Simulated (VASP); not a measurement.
# CaPb (P4/mmm) in VASP: a series of runs, part 2 of 2

VASP 6.6.1. The steps go on from the part before.

**3. Single point, r2SCAN**

This run uses another cell than the first one, of 29.45 Å³/atom.

The input, POSCAR:

```
CaPb
1.0
    3.5771848161      0.0000000000      0.0000000000
    0.0000000000      3.5771848161      0.0000000000
    0.0000000000      0.0000000000      4.6036281977
Ca Pb
1 1
Direct
    0.0000000000      0.0000000000      0.0000000000
    0.5000000000      0.5000000000      0.5000000000
```

The input, INCAR.step1:

```
SYSTEM = CaPb
  PREC = Accurate
  ENCUT = 520
  ISMEAR = -1
  SIGMA = 0.15
  LREAL = .FALSE.
  LASPH = .TRUE.
  NELM = 100
  NBANDS = 19
  GGA = PE
  ALGO = Normal
  EDIFF = 1E-4
  LWAVE = .TRUE.
  LCHARG = .FALSE.
```

The input, INCAR.step2:

```
SYSTEM = CaPb
  PREC = Accurate
  ENCUT = 520
  EDIFF = 1E-6
  ISMEAR = -1
  SIGMA = 0.15
  LREAL = .FALSE.
  LASPH = .TRUE.
  NELM = 100
  ALGO = Normal
  ISIF = 2
  LWAVE = .FALSE.
  LCHARG = .FALSE.
  METAGGA = R2SCAN
  LMIXTAU = .TRUE.
  NBANDS = 19
  ISTART = 1
```

The input, KPOINTS:

```
regular mesh
0
G
  12 12 10
  0 0 0
```

Potentials or basis: VASP PAW PBE potentials, release 64 (Ca_sv, Pb_d).

Started as:

```
$ cat potpaw_PBE.64/Ca_sv/POTCAR potpaw_PBE.64/Pb_d/POTCAR > POTCAR
$ cp INCAR.step1 INCAR
$ mpirun -np 1 vasp_std > vasp.out
$ cp INCAR.step2 INCAR
$ mpirun -np 1 vasp_std > vasp.out
```

OUTCAR:

```text
SYSTEM = CaPb
   PREC = Accurate
   ENCUT = 520
   EDIFF = 1E-6
   ISMEAR = -1
   LREAL = .FALSE.
   LASPH = .TRUE.
   NELM = 100
   ISIF = 2
   METAGGA = R2SCAN
   ISTART = 1

 ion  position               nearest neighbor table
   1  0.000  0.000  0.000-   2 3.42   2 3.42   2 3.42   2 3.42   2 3.42   2 3.42   2 3.42   2 3.42

   2  0.500  0.500  0.500-   1 3.42   1 3.42   1 3.42   1 3.42   1 3.42   1 3.42   1 3.42   1 3.42

  LATTYP: Found a simple tetragonal cell.
 ALAT       =     3.5771848161
 C/A-ratio  =     1.2869416690

  Lattice vectors:

 A1 = (   3.5771848161,   0.0000000000,   0.0000000000)
 A2 = (   0.0000000000,   3.5771848161,   0.0000000000)
 A3 = (   0.0000000000,   0.0000000000,   4.6036281977)

Analysis of symmetry for initial positions (statically):
=====================================================================
 Subroutine PRICEL returns:
 Original cell was already a primitive cell.

 Routine SETGRP: Setting up the symmetry group for a
 simple tetragonal supercell.

[... 162 lines left out ...]
  free energy    TOTEN  =       -64.64592924 eV

  energy without entropy =      -64.59646283  energy(sigma->0) =      -64.62119604

 E-fermi :   5.5078     XC(G=0): -10.2455

 val. band max:        5.5060404074   @ k =   0.3333   0.2500   0.3000
 cond. band min:       5.5998383152   @ k =   0.4167   0.2500   0.0000
 fundamental gap:      0.0937979078
 Fermi energy:         5.5077694369

 k-point     1 :       0.0000    0.0000    0.0000
  band No.  band energies     occupation
      1     -37.9253      2.00000
      2     -18.0382      2.00000
      3     -17.9993      2.00000
      4     -17.9993      2.00000
      5     -11.8179      2.00000
      6     -11.6325      2.00000
[... 505 lines left out ...]
      6     -11.6398      2.00000
[... 11 lines left out ...]
     18      10.2039      0.00000
     19      11.4979      0.00000

 [... further k-points ...]

------------------------ aborting loop because EDIFF is reached ----------------------------------------

  FORCE on cell =-STRESS in cart. coord.  units (eV):
  Direction    XX          YY          ZZ          XY          YZ          ZX
  --------------------------------------------------------------------------------------
  -------------------------------------------------------------------------------------
  Total        0.0303184      0.0303184      0.0327082      0.0000000      0.0000000      0.0000000
  in kB        0.8245818      0.8245818      0.8895786      0.0000000      0.0000000      0.0000000
  external PRESSURE =       0.8462474 kB  Pullay stress =       0.0000000 kB

 VOLUME and BASIS-vectors are now :
 -----------------------------------------------------------------------------
  energy-cutoff  :      520.00
  volume of cell :       58.91
      direct lattice vectors                 reciprocal lattice vectors
     3.577184816  0.000000000  0.000000000     0.279549437  0.000000000  0.000000000
     0.000000000  3.577184816  0.000000000     0.000000000  0.279549437  0.000000000
     0.000000000  0.000000000  4.603628198     0.000000000  0.000000000  0.217219975

 POSITION                                       TOTAL-FORCE (eV/Angst)
 -----------------------------------------------------------------------------------
      0.00000      0.00000      0.00000         0.000000      0.000000      0.000000
      1.78859      1.78859      2.30181         0.000000      0.000000      0.000000
 -----------------------------------------------------------------------------------
    total drift:                                0.000000      0.000000      0.000000

  FREE ENERGIE OF THE ION-ELECTRON SYSTEM (eV)
  ---------------------------------------------------
  free  energy   TOTEN  =       -64.6459292432 eV

  energy  without entropy=      -64.5964628271  energy(sigma->0) =      -64.62119604
```

Wall time 7.8 min (1 thread of AMD EPYC 7R13 (Zen 3), shared host); peak memory 0.29 GiB.

Results:

| Property | Result |
| --- | --- |
| Free energy | -64.6459 eV |
| Pressure | 0.1 GPa |
| Band gap on the k mesh | zero (bands 12 and 13 overlap by 3.48 eV) |

Levels at points of the mesh, in eV from the Fermi level:
| k point | band 8 | band 9 | band 10 | band 11 | band 12 | band 13 | band 14 | band 15 | band 16 | band 17 |
| --- | --- | --- | --- | --- | --- | --- | --- | --- | --- | --- |
| (0.00, 0.00, 0.00) | -17.07 | -17.07 | -10.50 | -0.78 | 0.26 | 1.45 | 3.43 | 3.43 | 4.09 | 4.09 |
| (0.50, 0.00, 0.00) | -17.06 | -17.00 | -8.66 | -4.06 | -0.71 | 1.76 | 2.55 | 3.96 | 4.22 | 5.42 |
| (0.50, 0.50, 0.00) | -17.01 | -16.96 | -7.27 | -2.00 | -2.00 | 1.51 | 2.29 | 2.35 | 2.35 | 2.51 |
| (0.00, 0.00, 0.50) | -17.07 | -17.07 | -9.88 | -4.39 | 1.55 | 2.13 | 2.13 | 3.16 | 4.72 | 7.00 |
| (0.50, 0.00, 0.50) | -17.07 | -16.98 | -8.51 | -3.06 | -2.07 | 0.51 | 3.47 | 3.89 | 3.94 | 4.00 |
| (0.50, 0.50, 0.50) | -16.98 | -16.96 | -6.73 | -2.33 | -2.33 | -1.85 | 3.68 | 3.71 | 3.71 | 4.11 |

Caveat: the PAW data sets were made with another functional, which shifts forces and pressure a little; spin-orbit coupling is left out, which moves the levels of the heavy elements.
